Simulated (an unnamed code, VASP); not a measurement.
# MnS in two plane-wave programs

One calculation is typed for both programs; each brings its own data sets and cutoff. How far apart do they land? The start cell is built, not measured: As first built, before any earlier steps moved the atoms: it takes the MnSe structure with some of its atoms replaced by other elements, volume scaled by an estimate. The cell comes out of the VASP series on this material, whose earlier steps may have relaxed, scaled or displaced it; both programs get it as it stands.

Method: plane waves, with VASP 6.6.1 beside it; relaxation of cell and atoms at r2SCAN, DFT+U, in the unnamed code.

## Step 1: The starting structure

It takes space group Fm-3m (No. 225, cubic). Conventional cell: a = 5.250 Å, b = 5.250 Å, c = 5.250 Å, α = 90.00°, β = 90.00°, γ = 90.00°. Mn has 6 S at 2.62 Å nearest. S has 6 Mn at 2.62 Å nearest. As first built, before any earlier steps moved the atoms: sites of the MnSe structure (space group 225) filled with other elements, volume scaled by an estimate. Farther neighbours and most contacts between anions are not listed.

## Step 2: unnamed code: relaxation of cell and atoms, r2SCAN, DFT+U

The unnamed code runs on its default PAW (the set named soft_2) files.

The relaxed volume is the usual yardstick between codes: its relative difference is about their pressure difference at one cell divided by the bulk modulus.

input.yaml reads:

```yaml
crystal:
  lattice:
    - [0.0, 2.6248614302, 2.6248614302]
    - [2.6248614302, 0.0, 2.6248614302]
    - [2.6248614302, 2.6248614302, 0.0]
  atoms:
    - { symbol: Mn, position: [0.0, 0.0, 0.0], spin: 4.0 }
    - { symbol: S, position: [0.5, 0.5, 0.5] }
hamiltonian:
  xc: r2scan
  pseudopotentials: { kind: paw }
  hubbard: { sites: [{ species: Mn, l: d, u_eff: 2.0 }] }
magnetization:
  spin_polarized: true
kpoints:
  mp_grid: { grid: [7, 7, 7] }
scf:
  occupations: { method: gaussian, width: 0.05 }
relax:
  f_tol: 0.01
  max_steps: 60
  cell: { stress_tol: 0.05 }
output:
  forces: true
  stress: true
```

Run with:

```sh
dft run input.yaml --threads 4 --pin off --max-ram 9216MiB --backend cpu --events-out ev --progress --plain --runs-dir out
```

Numbers of over 12 decimals in the logs are rounded to 6 here.

Log:

```text
Mn: projections on atomic orbitals take those of the free atom [Ne] 3s2 3p6 3d5 4s2, of charge +0.00 (hamiltonian.pseudopotentials.projection_atoms); the dataset's partial waves leave at most 9.0e-7 of an orbital's norm unspanned inside its sphere
S: projections on atomic orbitals take those of the free atom [Ne] 3s2 3p4, of charge +0.00 (hamiltonian.pseudopotentials.projection_atoms); the dataset's partial waves leave at most 1.6e-7 of an orbital's norm unspanned inside its sphere
Engine: dft, aarch64-unknown-linux-gnu
Pseudopotentials: kind: paw
Pseudopotential: Mn, paw, valence charge 15, recommended cutoff 500 eV (meta_gga), Mn.paw
Pseudopotential: S, paw, valence charge 6, recommended cutoff 500 eV (meta_gga), S.paw
Functional definition: r2SCAN
  parameter k0 = 0.174
  parameter k1 = 0.065
  parameter a1 = 4.9479
  exchange = r2scan_x(k0 = k0, k1 = k1, a1 = a1)
  correlation = r2scan_c
Crystal: 2 atoms, lattice volume = 36.170 Å³
Basis set: ecut = 500 eV, 941 PW (Γ), exchange–correlation on 120×120×120 points (64 copies of the dense FFT grid, shifted against one another)
Bands: 17, of which v1, the nominal top of the filled ones, is band 11 counted from 1 (10 counted from 0)
Symmetry: 48 space group operations
Space group: Fm-3m (ITA 225), of the structure as read, at distance tolerance 3.3e-5 Å
Magnetic group: BNS 225.116 (UNI 1618), of the structure as read, at distance tolerance 3.3e-5 Å
k-points: 20 of 343
Non-local potential: Mn, projectors of the file, l = 0: 3, l = 1: 2, l = 2: 3, l = 3: 1
Non-local potential: S, projectors of the file, l = 0: 2, l = 1: 2, l = 2: 2
PAW form: soft (Blöchl's): semilocal exchange-correlation on the pseudo side does not see the compensation charge
PAW frozen core: Mn, regenerated for the run's functional (the file was generated under x = pbe(κ = 0.804, μ = 0.219515), c = pbe(β = 0.066725))
PAW frozen core: S, regenerated for the run's functional (the file was generated under x = pbe(κ = 0.804, μ = 0.219515), c = pbe(β = 0.066725))
PAW one-centre angular grid: Mn, 590 points (default); XC on 160 Gauss nodes
PAW one-centre angular grid: S, 302 points (default); XC on 160 Gauss nodes
Initial density: superposition of atomic densities (chi_scale 0.1, normalization cell, long waves kept (reshape's long-wave potential 0.00 eV rms))
Starting moments: Σ|m| = 4 μB on 1 of 2 sites
Initial wavefunctions: pseudopotential atomic-orbital guess
Functional: x = r2scan, c = r2scan; τ floored in thin density (d = 2e-4 eV/Å³)
SCF iter   1: F=—  HF=-4811.532959 eV  |F-HF|=—  |Δ(HF+E_count)|=         —  Δρ=1.01e-1 (↑1.01e-1 ↓2.34e-2)  dr2=2.30e0  dr2_τ=1.42e-2  dr2_m=1.13e0  M=4.865 μB ∫|m|=4.865 μB  β_m=1.00  ethr=3.10e-3  ⟨swp⟩=4.5  Hψ=3206  notcnv=0
preconditioner: auto → Kerker (q_TF=auto, 2.492 Å⁻¹)  [metal: Δε(μ)=0.034 eV  Ē_g=10.657 eV  σ=0.050 eV  W_gap=0.36  n_scr=14 (ndim 8)  ℏωp=22.3 eV  f_vac=0.000  D(μ)=1.48/eV (n_scr^D=14)]
spin=Collinear: Kerker preconditioning applied to the charge; magnetization (m = ρ↑ − ρ↓) channel mixes plain (no charge-response kernel on spin).
SCF iter   2: F=—  HF=-4811.202344 eV  |F-HF|=—  |Δ(HF+E_count)|=   3.31e-1  Δρ=3.28e-2 (↑3.28e-2 ↓1.16e-2)  dr2=4.98e-1  dr2_τ=9.65e-3  dr2_m=6.39e-2  M=5.000 μB ∫|m|=5.000 μB  β_m=1.00  ethr=3.10e-3  ⟨swp⟩=2.2  Hψ=1525  notcnv=0  defer=62  κ⁻¹=1.0e0(r=1)
preconditioner: auto → none  [insulator: Δε(μ)=0.403 eV  Ē_g=10.892 eV  σ=0.050 eV  W_gap=1.00  n_scr=14 (ndim 8)  ℏωp=22.3 eV  f_vac=0.000  D(μ)=0.00/eV (n_scr^D=0)  ε∞_Penn≈5.2]
SCF iter   3: F=—  HF=-4811.290035 eV  |F-HF|=—  |Δ(HF+E_count)|=   8.77e-2  Δρ=8.85e-3 (↑8.85e-3 ↓6.53e-3)  dr2=6.05e-2  dr2_τ=1.76e-3  dr2_m=2.82e-3  M=5.000 μB ∫|m|=5.000 μB  β_m=1.00  ethr=2.37e-3  ⟨swp⟩=2.9  Hψ=1166  notcnv=0  defer=62  κ⁻¹=3.0e-2(r=2)
SCF iter   4: F=—  HF=-4811.416444 eV  |F-HF|=—  |Δ(HF+E_count)|=   1.26e-1  Δρ=3.99e-3 (↑3.99e-3 ↓3.33e-3)  dr2=6.81e-3  dr2_τ=1.66e-4  dr2_m=5.67e-4  M=5.000 μB ∫|m|=5.000 μB  β_m=1.00  ethr=2.88e-4  ⟨swp⟩=2.6  Hψ=1424  notcnv=0  defer=62  κ⁻¹=2.1e-3(r=3)
SCF iter   5: F=—  HF=-4811.486034 eV  |F-HF|=—  |Δ(HF+E_count)|=   6.96e-2  Δρ=1.42e-3 (↑9.97e-4 ↓1.42e-3)  dr2=2.70e-4  dr2_τ=4.14e-5  dr2_m=4.29e-4  M=5.000 μB ∫|m|=5.000 μB  β_m=1.00  ethr=3.24e-5  ⟨swp⟩=2.0  Hψ=1241  notcnv=0  defer=62
Mixer restart at iter 5: flushing history
spin-set hold released at iteration 5 (site moments contracting): the magnetisation degrees of freedom join the quasi-Newton model from the next iteration; the mixer history was flushed
SCF iter   6: F=—  HF=-4811.514654 eV  |F-HF|=—  |Δ(HF+E_count)|=   2.86e-2  Δρ=7.17e-4 (↑4.45e-4 ↓7.17e-4)  dr2=1.66e-4  dr2_τ=2.85e-6  dr2_m=7.92e-5  M=5.000 μB ∫|m|=5.000 μB  β_m=1.00  ethr=1.28e-6  ⟨swp⟩=2.0  Hψ=1149  notcnv=0  defer=62  κ⁻¹=1.0e0(r=1)
SCF iter   7: F=—  HF=-4811.548839 eV  |F-HF|=—  |Δ(HF+E_count)|=   3.42e-2  Δρ=2.75e-4 (↑2.75e-4 ↓1.16e-4)  dr2=2.35e-5  dr2_τ=1.04e-6  dr2_m=5.37e-6  M=5.000 μB ∫|m|=5.000 μB  β_m=1.00  ethr=7.90e-7  ⟨swp⟩=3.0  Hψ=1294  notcnv=0  defer=62  κ⁻¹=3.5e-2(r=2)
[...]
SCF iter   1: F=-4809.642246 eV  HF=-4810.821190 eV  |F-HF|=1.18e0  |Δ(HF+E_count)|=         —  Δρ=9.27e-2 (↑9.27e-2 ↓2.37e-2)  dr2=2.64e0  dr2_τ=2.19e-2  dr2_m=7.96e-1  M=4.827 μB ∫|m|=4.827 μB  β_m=1.00  ethr=3.10e-3  ⟨swp⟩=4.5  Hψ=3354  notcnv=0
preconditioner: auto → none  [insulator: Δε(μ)=0.079 eV  Ē_g=10.529 eV  σ=0.050 eV  W_gap=0.54  n_scr=14 (ndim 8)  ℏωp=22.2 eV  f_vac=0.000  D(μ)=1.62/eV (n_scr^D=14)  ε∞_Penn≈5.4]
SCF iter   2: F=-4811.483543 eV  HF=-4810.488517 eV  |F-HF|=9.95e-1  |Δ(HF+E_count)|=   3.33e-1  Δρ=1.59e-2 (↑1.52e-2 ↓1.59e-2)  dr2=1.79e-1  dr2_τ=9.35e-3  dr2_m=4.31e-2  M=5.000 μB ∫|m|=5.000 μB  β_m=1.00  ethr=3.10e-3  ⟨swp⟩=2.8  Hψ=1687  notcnv=0  defer=59  κ⁻¹=1.0e0(r=1)
SCF iter   3: F=-4811.528322 eV  HF=-4810.913145 eV  |F-HF|=6.15e-1  |Δ(HF+E_count)|=   4.25e-1  Δρ=7.90e-3 (↑7.90e-3 ↓7.19e-3)  dr2=6.66e-2  dr2_τ=9.57e-4  dr2_m=8.33e-4  M=5.000 μB ∫|m|=5.000 μB  β_m=1.00  ethr=8.52e-4  ⟨swp⟩=2.0  Hψ=1089  notcnv=0  defer=59  κ⁻¹=9.0e-3(r=2)
SCF iter   4: F=-4811.539084 eV  HF=-4811.242851 eV  |F-HF|=2.96e-1  |Δ(HF+E_count)|=   3.30e-1  Δρ=3.44e-3 (↑3.44e-3 ↓2.44e-3)  dr2=8.67e-3  dr2_τ=2.45e-4  dr2_m=2.28e-4  M=5.000 μB ∫|m|=5.000 μB  β_m=1.20  ethr=3.17e-4  ⟨swp⟩=2.1  Hψ=1103  notcnv=0  defer=59
Mixer restart at iter 4: flushing history
spin-set hold released at iteration 4 (site moments contracting): the magnetisation degrees of freedom join the quasi-Newton model from the next iteration; the mixer history was flushed
SCF iter   5: F=-4811.546797 eV  HF=-4811.390004 eV  |F-HF|=1.57e-1  |Δ(HF+E_count)|=   1.47e-1  Δρ=1.76e-3 (↑1.76e-3 ↓1.52e-3)  dr2=1.93e-3  dr2_τ=5.42e-5  dr2_m=4.17e-5  M=5.000 μB ∫|m|=5.000 μB  β_m=1.20  ethr=4.13e-5  ⟨swp⟩=2.0  Hψ=1308  notcnv=0  defer=59  κ⁻¹=1.0e0(r=1)
SCF iter   6: F=-4811.550063 eV  HF=-4811.503113 eV  |F-HF|=4.69e-2  |Δ(HF+E_count)|=   1.13e-1  Δρ=1.12e-3 (↑1.12e-3 ↓8.67e-4)  dr2=7.40e-4  dr2_τ=1.46e-5  dr2_m=5.89e-5  M=5.000 μB ∫|m|=5.000 μB  β_m=1.20  ethr=9.21e-6  ⟨swp⟩=2.0  Hψ=1163  notcnv=0  defer=59  κ⁻¹=1.3e-1(r=2)
SCF iter   7: F=-4811.551399 eV  HF=-4811.549818 eV  |F-HF|=1.58e-3  |Δ(HF+E_count)|=   4.67e-2  Δρ=4.61e-4 (↑2.74e-4 ↓4.61e-4)  dr2=1.17e-4  dr2_τ=5.23e-6  dr2_m=8.30e-6  M=5.000 μB ∫|m|=5.000 μB  β_m=1.20  ethr=3.52e-6  ⟨swp⟩=2.0  Hψ=1209  notcnv=0  defer=59  κ⁻¹=3.5e-2(r=3)
SCF iter   8: F=-4811.551462 eV  HF=-4811.551432 eV  |F-HF|=3.04e-5  |Δ(HF+E_count)|=   1.61e-3  Δρ=1.69e-4 (↑1.40e-4 ↓1.69e-4)  dr2=2.22e-5  dr2_τ=1.01e-6  dr2_m=8.54e-8  M=5.000 μB ∫|m|=5.000 μB  β_m=1.20  ethr=5.57e-7  ⟨swp⟩=2.0  Hψ=1043  notcnv=0  defer=59  κ⁻¹=6.5e-3(r=4)
SCF iter   9: F=-4811.551471 eV  HF=-4811.551467 eV  |F-HF|=3.51e-6  |Δ(HF+E_count)|=   3.53e-5  Δρ=5.27e-5 (↑4.75e-5 ↓5.27e-5)  dr2=2.19e-6  dr2_τ=6.09e-8  dr2_m=8.43e-8  M=5.000 μB ∫|m|=5.000 μB  β_m=1.20  ethr=1.06e-7  ⟨swp⟩=2.0  Hψ=1100  notcnv=0  defer=59  κ⁻¹=2.6e-4(r=5)
SCF iter  10: F=-4811.551472 eV  HF=-4811.551470 eV  |F-HF|=1.56e-6  |Δ(HF+E_count)|=   2.88e-6  Δρ=3.21e-5 (↑3.21e-5 ↓2.78e-5)  dr2=5.81e-7  dr2_τ=1.80e-8  dr2_m=5.22e-8  M=5.000 μB ∫|m|=5.000 μB  β_m=1.20  ethr=1.04e-8  ⟨swp⟩=2.0  Hψ=961  notcnv=0  defer=59  κ⁻¹=9.0e-5(r=6)
SCF iter  11: F=-4811.551472 eV  HF=-4811.551472 eV  |F-HF|=9.62e-8  |Δ(HF+E_count)|=   1.83e-6  Δρ=5.49e-6 (↑4.06e-6 ↓5.49e-6)  dr2=2.35e-8  dr2_τ=8.68e-10  dr2_m=1.22e-9  M=5.000 μB ∫|m|=5.000 μB  β_m=1.20  ethr=4.76e-10  ⟨swp⟩=1.0  Hψ=1876  notcnv=0  κ⁻¹=5.7e-6(r=7)
SCF iter  12: F=-4811.551472 eV  HF=-4811.551472 eV  |F-HF|=4.26e-8  |Δ(HF+E_count)|=   6.92e-8  Δρ=2.62e-6 (↑2.62e-6 ↓2.51e-6)  dr2=2.99e-9  dr2_τ=1.43e-10  dr2_m=2.79e-10  M=5.000 μB ∫|m|=5.000 μB  ethr=1.12e-10  ⟨swp⟩=2.2  Hψ=1272  notcnv=0
SCF 1 converged in 12 iterations: F = -4811.551472 eV  dr2 = 2.99e-9
SCF converged after 7 iterations
Stability not checked: this state was not tested for a lower state beside it, because the mixer in use, unlike msr1, does not test its closes by its own steps (another_mixer; see scf.mixing.algorithm and scf.lower_state_search)
Magnetization: 5.0000 μB (13.0000 up, 8.0000 down)
Absolute magnetization: 5.0000 μB (∫|ρ↑−ρ↓|, with the PAW one-centre terms)
Spin contamination: 0.0116 ħ² per cell (⟨S²⟩ above its minimum at these occupations)
Per-site moments (μB) at R_I (Å): [(4.542140, 1.085730), (0.129878, 1.085730)]
Free energy (F): -4811.551472 eV
Harris-Foulkes:  -4811.551472 eV  (|F-HF|=6.37e-12)
Internal energy: -4811.551472 eV  (E = F + TS)
E sigma→0 (E₀):  -4811.551472 eV
Fermi energy:    10.035241 eV
--- Per-component energies (eV) ---
  E_band       = -334.632217
  E_kinetic    = 404.753785
  E_local      = -2487.131408  (includes V_loc(G=0)·N_el)
  E_nonlocal   = 284.478568
  E_hartree    = 1018.779796
  E_xc         = -198.671450
  E_vxc        = -251.397469  (∫ρ·V_xc dr)
  E_hubbard    = 0.269507  (on-site DFT+U / exact-exchange correction)
  E_vhub       = -4.710441  (the Hubbard potential's part of the band-sum identity)
  E_paw        = -1928.690820  (= ΣΔE_a)
  E_vpaw       = -333.230035  (= ΣTr[D̂ρ^β])
  E_aug_tail   = -0.000003  (compensation charges beyond the density's cutoff)
  E_vtau       = 15.045150  (kinetic-family band-sum trace: ∫τ·v_τ [+ j·A + Jᵃ·Aᵃ] dr)
  E_ewald      = -1904.946637
  E_core_change = -0.392810  (= ΣΔE_core)
  E_smearing   = -0.000000  (= −TS)
  E_closure    = 0.000000  (closes the sum)
  Σ components = -4811.551472   (vs F -4811.551472, Δ=0.00e0)
--- Forces (eV/Å), atoms counted from 1 ---
  atom   1  Mn    -0.00000000     0.00000000     0.00000000
  atom   2  S      0.00000000    -0.00000000    -0.00000000
  max |Σ_I F_I| component: 2.96e-30 eV/Å
--- Stress (GPa, compression-positive) ---
       -0.040337       0.000000      -0.000000
        0.000000      -0.040337      -0.000000
       -0.000000      -0.000000      -0.040337
  P = ⅓ Tr σ = -0.0403 GPa (-0.403 kbar)
--- Relaxed structure (2 steps of the walk, 2 accepted, 1 SCFs on fresh bases) ---
  F+E_penalty+E_count = -4811.55147200 eV   max|allowed force component| = 2.202e-30 eV/Å   (the final SCF, on the basis selected at the relaxed cell)
  cell:  # Å, volume = 36.4690 Å³
    - [0, 2.632074, 2.632074]
    - [2.632074, 0, 2.632074]
    - [2.632074, 2.632074, 0]
  atoms:
    - { symbol: Mn, position: [0, 0, 0] }
    - { symbol: S, position: [0.5, 0.5, 0.5] }
```

Wall time 7.1 s (4 threads of Arm Neoverse V1, shared host); peak memory 0.47 GiB; 24 s of CPU time.

(Continued in part 2 of 2.)

[Lines on the potential files, build, host, timing and source positions are cut from VASP's logs without a mark.]

[Logs are printed without paths, hosts, clocks, repeated set-up lines and the standing remarks that a program may print on its own settings, such as how far it seeks lower states.]

[Hosts, paths, dates, database ids (printed as entryN), source tags and the programs' standing remarks are cut or masked in the printed files.]
